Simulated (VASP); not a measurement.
# ZnCu2SnSe4: formation energy of Te on the Se site, part 2 of 5

How easily does Te on the Se site form in ZnCu2SnSe4? The host is relaxed first, then a supercell is run with and without the defect. The start is a computed cell from the Materials Project.

VASP 6.6.1, plane waves and PAW; the level of theory is named at each step.

So far. Step 2 (The host at zero pressure): The run ended after 5 ionic steps, 0.106 eV below its first step, once forces and stress met EDIFFG = -0.02. The relaxed cell has a = 5.666, c = 11.293 Å (conventional setting).

## 3. Relax the host again, on a new basis

Level of this step: PBEsol, no spin polarisation; plane waves and PAW (Sn, Se, Zn, Cu) (VASP).

The volume changed by more than 5 %, so the plane waves of the start no longer fit; a second relaxation removes that error.

INCAR reads:

```
SYSTEM = ZnCu2SnSe4
PREC = Accurate
ENCUT = 390
EDIFF = 1E-06
NELM = 120
ISMEAR = 0
SIGMA = 0.05
LREAL = .FALSE.
ALGO = Normal
GGA = PS
NBANDS = 39
LASPH = .TRUE.
LORBIT = 11
LWAVE = .FALSE.
LCHARG = .FALSE.
KPAR = 4
IBRION = 2
NSW = 30
ISIF = 3
EDIFFG = -0.02
POTIM = 0.4
```

POSCAR reads:

```
ZnCu2SnSe4
1.0
   -2.8330555260      2.8330555280      5.6466597028
    2.8330555260     -2.8330555280      5.6466597028
    2.8330555280      2.8330555260     -5.6466597028
Sn Se Zn Cu
1 4 1 2
Direct
    0.5000000000      0.5000000000      0.0000000000
    0.3603281941      0.8915168019      0.9901974402
    0.9013193617      0.3701307539      0.0098025598
    0.1084831981      0.0986806383      0.4688113922
    0.6298692461      0.6396718059      0.5311886078
    0.7500000000      0.2500000000      0.5000000000
    0.0000000000      0.0000000000      0.0000000000
    0.2500000000      0.7500000000      0.5000000000
```

KPOINTS reads:

```
Automatic mesh
0
Gamma
5 5 5
0 0 0
```

The projector-augmented-wave data sets are Sn, Se, Zn and Cu (PBE family, release 64).

Started as:

```
> mpirun -np 4 vasp_std
```

What it wrote:

```text
[banner, memory and clock lines left out]
running    4 mpi-ranks, on    1 nodes
 distrk:  each k-point on    1 cores,    4 groups
 distr:  one band on    1 cores,    1 groups

 POSCAR found type information on POSCAR SnSeZnCu
 POSCAR found :  4 types and       8 ions
 [... a notice as in an earlier step ...]

 LDA part: xc-table for (Slater+PW92), standard interpolation
 POSCAR, INCAR and KPOINTS ok, starting setup
 FFT: planning ... GRIDC
 FFT: planning ... GRID_SOFT
 FFT: planning ... GRID
 WAVECAR not read
 entering main loop
       N       E                     dE             d eps       ncg     rms          rms(c)
DAV:   1     0.465256308308E+03    0.46526E+03   -0.21811E+04  1638   0.137E+03
DAV:   2     0.244061914050E+02   -0.44085E+03   -0.42372E+03  1666   0.345E+02
DAV:   3    -0.320671726090E+02   -0.56473E+02   -0.55023E+02  2260   0.141E+02
DAV:   4    -0.349151098969E+02   -0.28479E+01   -0.28218E+01  2174   0.322E+01
DAV:   5    -0.350140150737E+02   -0.98905E-01   -0.98790E-01  2173   0.580E+00    0.139E+01
DAV:   6    -0.354778810074E+02   -0.46387E+00   -0.43589E+01  2345   0.122E+02    0.109E+01
DAV:   7    -0.327594824890E+02    0.27184E+01   -0.10718E+01  2261   0.888E+01    0.506E+00
DAV:   8    -0.329150658329E+02   -0.15558E+00   -0.48816E+00  2573   0.341E+01    0.341E+00
DAV:   9    -0.328015304865E+02    0.11354E+00   -0.13079E+00  2294   0.222E+01    0.665E-01
DAV:  10    -0.327983885582E+02    0.31419E-02   -0.80127E-02  2398   0.639E+00    0.255E-01
DAV:  11    -0.327990861021E+02   -0.69754E-03   -0.11170E-02  2582   0.239E+00    0.228E-01
DAV:  12    -0.327988817878E+02    0.20431E-03   -0.32448E-03  2574   0.146E+00    0.498E-02
DAV:  13    -0.327989274928E+02   -0.45705E-04   -0.59698E-04  2422   0.222E-01    0.207E-02
DAV:  14    -0.327989271726E+02    0.32021E-06   -0.35578E-05  2509   0.907E-02    0.846E-03
DAV:  15    -0.327989305687E+02   -0.33961E-05   -0.16558E-05  2422   0.438E-02    0.460E-03
DAV:  16    -0.327989302135E+02    0.35523E-06   -0.17103E-06  1234   0.310E-02
   1 F= -.32798930E+02 E0= -.32798645E+02  d E =-.327989E+02
 curvature:   0.00 expect dE= 0.000E+00 dE for cont linesearch  0.000E+00
 trial: gam= 0.00000 g(F)=  0.281E-04 g(S)=  0.415E-04 ort = 0.000E+00 (trialstep = 0.100E+01)
 search vector abs. value=  0.696E-04
 reached required accuracy - stopping structural energy minimisation
```

Run time: 29 s. Hardware: 4 MPI ranks of Intel Xeon 6975P-C (Granite Rapids), shared host; peak memory 1.6 GiB; 1.7 min of CPU time.

From OUTCAR (step 3):

```text
  LATTYP: Found a body centered tetragonal cell.
 ALAT       =     5.6661110540
 C/A-ratio  =     1.9931341440

The static configuration has the point symmetry S_4 .

 Found     21 irreducible k-points:

   ENCUT  =  390.0 eV  28.66 Ry    5.35 a.u.  11.15 11.15 11.15*2*pi/ulx,y,z

   NELECT =      62.0000    total number of electrons

 E-fermi :   3.6117

 k-point     1 :       0.0000    0.0000    0.0000
  band No.  band energies     occupation
    ...
     28       1.9020      2.00000
     29       3.3469      2.00000
     30       3.5859      1.53484
     31       3.5859      1.53483
     32       3.6148      0.93089
     33       5.1747      0.00000
     34       5.8220      0.00000
     35       6.9571      0.00000
     36       6.9571      0.00000
     37       7.9511      0.00000
    ...

 k-point     2 :       0.2000    0.0000    0.0000
  band No.  band energies     occupation
    ...
     27       1.8640      2.00000
     28       2.0327      2.00000
     29       2.5325      2.00000
     30       3.2093      2.00000
     31       3.4349      2.00000
     32       4.4380      0.00000
     33       5.7611      0.00000
     34       6.1617      0.00000
     35       6.6362      0.00000
     36       6.7479      0.00000
    ...

  Total       -0.0129817     -0.0129817      0.0909103      0.0000000      0.0000000      0.0000000
  in kB       -0.1147306     -0.1147306      0.8034559      0.0000000      0.0000000      0.0000000
  external PRESSURE =       0.1913316 kB  Pullay stress =       0.0000000 kB

 POSITION                                       TOTAL-FORCE (eV/Angst)
 -----------------------------------------------------------------------------------
      0.00000      0.00000      5.64666         0.000000     -0.000000     -0.000000
      4.31017      1.30040      1.47743         0.001323     -0.002816     -0.013137
     -1.47712      1.53266      7.12409        -0.001323      0.002816     -0.013137
      1.30040      1.35594     -1.47743        -0.002816     -0.001323      0.013137
      1.53266      1.47712      4.16922         0.002816      0.001323      0.013137
      0.00000      2.83306      2.82333         0.000000     -0.000000     -0.000000
      0.00000      0.00000      0.00000         0.000000     -0.000000     -0.000000
      2.83306     -0.00000      2.82333        -0.000000     -0.000000     -0.000000
 -----------------------------------------------------------------------------------
    total drift:                               -0.000001     -0.000000      0.000007

  FREE ENERGIE OF THE ION-ELECTRON SYSTEM (eV)
  ---------------------------------------------------
  free  energy   TOTEN  =       -32.7989302135 eV

  energy  without entropy=      -32.7983590573  energy(sigma->0) =      -32.79864464

 total charge
# of ion       s       p       d       tot
------------------------------------------
    1        1.379   1.539   0.233   3.151
    2        1.453   2.357   0.050   3.859
    3        1.453   2.357   0.050   3.859
    4        1.453   2.357   0.050   3.859
    5        1.453   2.357   0.050   3.859
    6        0.553   0.457   9.780  10.790
    7        0.388   0.365   9.252  10.005
    8        0.389   0.372   9.252  10.014
--------------------------------------------------
tot          8.522  12.159  28.715  49.396

[... 5 parts as in an earlier step ...]

[... 7 further parts left out ...]
```

Little changed from the start: no atom moved by 0.005 Å and no cell edge by 0.1 %.

Numbers from this step:

```yaml
electronic_cycles: 16
free_energy_toten: -32.80 eV
energy_at_zero_smearing: -32.80 eV
fermi_energy: 3.612 eV
```

The start already met the threshold, so nothing moved.

## 4. The perfect supercell

System of this step: ZnCu2SnSe4. It takes space group I-4 (No. 82, tetragonal). The conventional cell has a = 5.666 Å, b = 5.666 Å, c = 11.293 Å, α = 90.00°, β = 90.00°, γ = 90.00°. Nearest to Sn lie 4 Se at 2.59 Å. Nearest to Se lie 2 Cu at 2.38 to 2.39 Å and 1 Zn at 2.45 Å and 1 Sn at 2.59 Å. Nearest to Zn lie 4 Se at 2.45 Å. Cu has 4 Se at 2.39 Å nearest. Nearest to Cu lie 4 Se at 2.38 Å. Farther neighbours and most contacts between anions are not listed.

The same cell, mesh and cutoff without the defect give the energy to subtract and, in a gapped host, the band edges to count from, so that most errors cancel.

INCAR reads:

```
SYSTEM = ZnCu2SnSe4
PREC = Normal
ENCUT = 300
EDIFF = 1E-05
NELM = 120
ISMEAR = 1
SIGMA = 0.2
LREAL = Auto
ALGO = Fast
GGA = PS
NBANDS = 148
LASPH = .TRUE.
LORBIT = 11
LWAVE = .FALSE.
LCHARG = .FALSE.
KPAR = 4
```

POSCAR reads:

```
ZnCu2SnSe4
1.0
    0.0000000000      0.0000000000     11.2933194056
    5.6661110520     -5.6661110560      0.0000000000
    5.6661110560      5.6661110520    -11.2933194056
Sn Se Zn Cu
4 16 4 8
Direct
    0.5000000000      0.0000000000      0.0000000000
    0.5000000000      0.0000000000      0.5000000000
    0.0000000000      0.5000000000      0.0000000000
    0.0000000000      0.5000000000      0.5000000000
    0.6259224980      0.2655943039      0.4950987201
    0.6259224980      0.2655943039      0.9950987201
    0.1259224980      0.7655943039      0.4950987201
    0.1259224980      0.7655943039      0.9950987201
    0.6357250578      0.7344056961      0.0049012799
    0.6357250578      0.7344056961      0.5049012799
    0.1357250578      0.2344056961      0.0049012799
    0.1357250578      0.2344056961      0.5049012799
    0.1035819182      0.9950987201      0.2344056961
    0.1035819182      0.9950987201      0.7344056961
    0.6035819182      0.4950987201      0.2344056961
    0.6035819182      0.4950987201      0.7344056961
    0.6347705260      0.0049012799      0.2655943039
    0.6347705260      0.0049012799      0.7655943039
    0.1347705260      0.5049012799      0.2655943039
    0.1347705260      0.5049012799      0.7655943039
    0.5000000000      0.7500000000      0.2500000000
    0.5000000000      0.7500000000      0.7500000000
    0.0000000000      0.2500000000      0.2500000000
    0.0000000000      0.2500000000      0.7500000000
    0.0000000000      0.0000000000      0.0000000000
    0.0000000000      0.0000000000      0.5000000000
    0.5000000000      0.5000000000      0.0000000000
    0.5000000000      0.5000000000      0.5000000000
    0.5000000000      0.2500000000      0.2500000000
    0.5000000000      0.2500000000      0.7500000000
    0.0000000000      0.7500000000      0.2500000000
    0.0000000000      0.7500000000      0.7500000000
```

KPOINTS reads:

```
Automatic mesh
0
Gamma
4 4 4
0 0 0
```

Started as:

```
> mpirun -np 4 vasp_std
```

What it wrote:

```text
[banner, memory and clock lines left out]
running    4 mpi-ranks, on    1 nodes
 distrk:  each k-point on    1 cores,    4 groups
 distr:  one band on    1 cores,    1 groups

 POSCAR found type information on POSCAR SnSeZnCu
 POSCAR found :  4 types and      32 ions
 [... a notice as in an earlier step ...]

 LDA part: xc-table for (Slater+PW92), standard interpolation
 POSCAR, INCAR and KPOINTS ok, starting setup
 FFT: planning ... GRIDC
 FFT: planning ... GRID_SOFT
 FFT: planning ... GRID
 WAVECAR not read
 entering main loop
       N       E                     dE             d eps       ncg     rms          rms(c)
DAV:   1     0.185143019616E+04    0.18514E+04   -0.71791E+04  5328   0.117E+03
DAV:   2     0.175411282992E+03   -0.16760E+04   -0.16118E+04  5420   0.337E+02
DAV:   3    -0.113954667342E+03   -0.28937E+03   -0.27882E+03  6948   0.158E+02
DAV:   4    -0.139396777767E+03   -0.25442E+02   -0.24938E+02  7808   0.525E+01
DAV:   5    -0.140018773663E+03   -0.62200E+00   -0.61879E+00  7624   0.909E+00    0.278E+01
RMM:   6    -0.140425697758E+03   -0.40692E+00   -0.16170E+02  6108   0.643E+01    0.201E+01
RMM:   7    -0.131356493567E+03    0.90692E+01   -0.46793E+01  5757   0.380E+01    0.806E+00
RMM:   8    -0.131483872470E+03   -0.12738E+00   -0.79440E+00  6143   0.122E+01    0.554E+00
RMM:   9    -0.131169607981E+03    0.31426E+00   -0.34653E+00  6519   0.902E+00    0.152E+00
RMM:  10    -0.131159396102E+03    0.10212E-01   -0.76040E-01  6526   0.294E+00    0.510E-01
RMM:  11    -0.131181128211E+03   -0.21732E-01   -0.29714E-01  7150   0.943E-01    0.545E-01
RMM:  12    -0.131177824432E+03    0.33038E-02   -0.27068E-02  6952   0.700E-01    0.281E-01
RMM:  13    -0.131178554453E+03   -0.73002E-03   -0.15994E-02  7224   0.316E-01    0.148E-01
RMM:  14    -0.131179130407E+03   -0.57595E-03   -0.80976E-03  6829   0.185E-01    0.168E-01
RMM:  15    -0.131178338823E+03    0.79158E-03   -0.28991E-03  6162   0.252E-01    0.467E-02
RMM:  16    -0.131178466042E+03   -0.12722E-03   -0.16891E-03  7231   0.836E-02    0.354E-02
RMM:  17    -0.131178434656E+03    0.31386E-04   -0.18342E-04  6609   0.414E-02    0.161E-02
RMM:  18    -0.131178430655E+03    0.40009E-05   -0.13754E-04  5955   0.358E-02    0.134E-02
RMM:  19    -0.131178429832E+03    0.82347E-06   -0.25713E-05  4372   0.221E-02
   1 F= -.13117843E+03 E0= -.13118454E+03  d E =0.183174E-01
```

Run time: 2.6 min. Hardware: 4 MPI ranks; peak memory 2.7 GiB.

Parts of OUTCAR (step 4):

```text
  LATTYP: Found a simple tetragonal cell.
 ALAT       =     8.0130910985
 C/A-ratio  =     1.4093586691

The static configuration has the point symmetry S_4 .

 Found     18 irreducible k-points:

   k-points           NKPTS =     18   k-points in BZ     NKDIM =     18   number of bands    NBANDS=    148

   dimension x,y,z NGX =    48 NGY =   36 NGZ =   60
   dimension x,y,z NGXF=    96 NGYF=   72 NGZF=  120

   ENCUT  =  300.0 eV  22.05 Ry    4.70 a.u.  15.95 11.32 19.56*2*pi/ulx,y,z

   NELECT =     248.0000    total number of electrons

 E-fermi :   3.6105

 k-point     1 :       0.0000    0.0000    0.0000
  band No.  band energies     occupation
    ...
    121       3.1708      2.00799
    122       3.3477      2.06876
    123       3.5871      1.19601
    124       3.5872      1.19513
    125       3.6166      0.94824
    126       3.7394      0.12187
    127       3.7394      0.12184
    128       4.4357     -0.00000
    129       5.1756     -0.00000
    130       5.2280     -0.00000
    ...

 k-point     2 :       0.2500    0.0000    0.0000
  band No.  band energies     occupation
    ...
    120       2.9066      2.00001
    121       2.9827      2.00008
    122       3.2027      2.01408
    123       3.4325      2.01911
    124       3.4589      1.95700
    125       4.0613     -0.00647
    126       4.2231     -0.00013
    127       4.2783     -0.00002
    128       4.5044     -0.00000
    129       5.5592     -0.00000
    ...

  Total       -0.8805544     -0.8805544     -0.3300872     -0.0000017      0.0000000      0.0000000
  in kB       -1.9455617     -1.9455617     -0.7293188     -0.0000038      0.0000000      0.0000000
  external PRESSURE =      -1.5401474 kB  Pullay stress =       0.0000000 kB

  energy-cutoff  :      300.00
  volume of cell :      725.14
      direct lattice vectors                 reciprocal lattice vectors
     0.000000000  0.000000000 11.293319406     0.088243946  0.088243946  0.088547925
     5.666111052 -5.666111056  0.000000000     0.088243946 -0.088243946  0.000000000
     5.666111056  5.666111052-11.293319406     0.088243946  0.088243946  0.000000000

 POSITION                                       TOTAL-FORCE (eV/Angst)
 -----------------------------------------------------------------------------------
      0.00000      0.00000      5.64666         0.000000     -0.000000     -0.000000
      2.83306      2.83306      0.00000         0.000000     -0.000000     -0.000000
      2.83306     -2.83306      0.00000         0.000000     -0.000000     -0.000000
      5.66611     -0.00000     -5.64666         0.000000     -0.000000     -0.000000
      4.31017      1.30040      1.47743         0.000844      0.004137     -0.015870
      7.14323      4.13345     -4.16922         0.000844      0.004137     -0.015870
      7.14323     -1.53266     -4.16922         0.000844      0.004137     -0.015870
      9.97628      1.30040     -9.81588         0.000844      0.004137     -0.015870
      4.18900     -4.13345      7.12409        -0.000844     -0.004137     -0.015870
      7.02205     -1.30040      1.47743        -0.000844     -0.004137     -0.015870
      1.35594     -1.30040      1.47743        -0.000844     -0.004137     -0.015870
      4.18900      1.53266     -4.16922        -0.000844     -0.004137     -0.015870
      6.96651     -4.31017     -1.47743         0.004137     -0.000844      0.015870
      9.79956     -1.47712     -7.12409         0.004137     -0.000844      0.015870
      4.13345     -1.47712      4.16922         0.004137     -0.000844      0.015870
      6.96651      1.35594     -1.47743         0.004137     -0.000844      0.015870
      1.53266      1.47712      4.16922        -0.004137      0.000844      0.015870
      4.36571      4.31017     -1.47743        -0.004137      0.000844      0.015870
      4.36571     -1.35594     -1.47743        -0.004137      0.000844      0.015870
      7.19877      1.47712     -7.12409        -0.004137      0.000844      0.015870
      5.66611     -2.83306      2.82333         0.000000     -0.000000     -0.000000
      8.49917     -0.00000     -2.82333         0.000000     -0.000000     -0.000000
      2.83306     -0.00000     -2.82333         0.000000     -0.000000     -0.000000
      5.66611      2.83306     -8.46999         0.000000     -0.000000     -0.000000
      0.00000      0.00000      0.00000         0.000000     -0.000000     -0.000000
      2.83306      2.83306     -5.64666         0.000000     -0.000000     -0.000000
      2.83306     -2.83306      5.64666         0.000000     -0.000000     -0.000000
      5.66611     -0.00000      0.00000         0.000000     -0.000000     -0.000000
      2.83306     -0.00000      2.82333         0.000000     -0.000000     -0.000000
      5.66611      2.83306     -2.82333         0.000000     -0.000000     -0.000000
      5.66611     -2.83306     -2.82333         0.000000     -0.000000     -0.000000
      8.49917     -0.00000     -8.46999         0.000000     -0.000000     -0.000000
 -----------------------------------------------------------------------------------
    total drift:                                0.000266      0.000356      0.000125

  FREE ENERGIE OF THE ION-ELECTRON SYSTEM (eV)
  ---------------------------------------------------
  free  energy   TOTEN  =      -131.1784298320 eV

  energy  without entropy=     -131.1967472672  energy(sigma->0) =     -131.18453564

 total charge
# of ion       s       p       d       tot
------------------------------------------
    1        1.379   1.538   0.233   3.150
    2        1.379   1.538   0.233   3.150
    3        1.379   1.538   0.233   3.150
    4        1.379   1.538   0.233   3.150
    5        1.453   2.354   0.050   3.857
    6        1.453   2.354   0.050   3.857
    7        1.453   2.354   0.050   3.857
    8        1.453   2.354   0.050   3.857
    9        1.453   2.354   0.050   3.857
   10        1.453   2.354   0.050   3.857
   11        1.453   2.354   0.050   3.857
   12        1.453   2.354   0.050   3.857
   13        1.453   2.354   0.050   3.857
   14        1.453   2.354   0.050   3.857
   15        1.453   2.354   0.050   3.857
   16        1.453   2.354   0.050   3.857
   17        1.453   2.354   0.050   3.857
   18        1.453   2.354   0.050   3.857
   19        1.453   2.354   0.050   3.857
   20        1.453   2.354   0.050   3.857
   21        0.554   0.457   9.773  10.784
   22        0.554   0.457   9.773  10.784
   23        0.554   0.457   9.773  10.784
   24        0.554   0.457   9.773  10.784
   25        0.388   0.365   9.255  10.008
   26        0.388   0.365   9.255  10.008
   27        0.388   0.365   9.255  10.008
   28        0.388   0.365   9.255  10.008
   29        0.389   0.372   9.255  10.017
   30        0.389   0.372   9.255  10.017
   31        0.389   0.372   9.255  10.017
   32        0.389   0.372   9.255  10.017
--------------------------------------------------
tot         34.085  48.595 114.861 197.541

[... 1 part as in an earlier step ...]

[... 7 further parts left out ...]
```

This step gave:

```
electronic cycles       : 19
electrons               : 248
free energy (TOTEN)     : -131.1784 eV
energy at zero smearing : -131.1845 eV
Fermi energy            : 3.611 eV
```

A spacing of under 0.3 eV between levels on this mesh is not given as a gap, since the run was smeared as a metal.

The host is treated as a metal, as its relaxation found a gap under 0.3 eV or none, and only the neutral defect is run.

(Continued in part 3 of 5.)

[Lines on the potential files, build, host, timing and source positions are cut from VASP's logs without a mark.]

[Logs are printed without paths, hosts, clocks, repeated set-up lines and the standing remarks that a program may print on its own settings, such as how far it seeks lower states.]

[Hosts, paths, dates, database ids (printed as entryN), source tags and the programs' standing remarks are cut or masked in the printed files.]

[In band tables of VASP the shares of atoms and orbitals are scaled to a sum of 1 inside the atoms' spheres.]

[Runs that stopped without an error message from VASP are left out.]
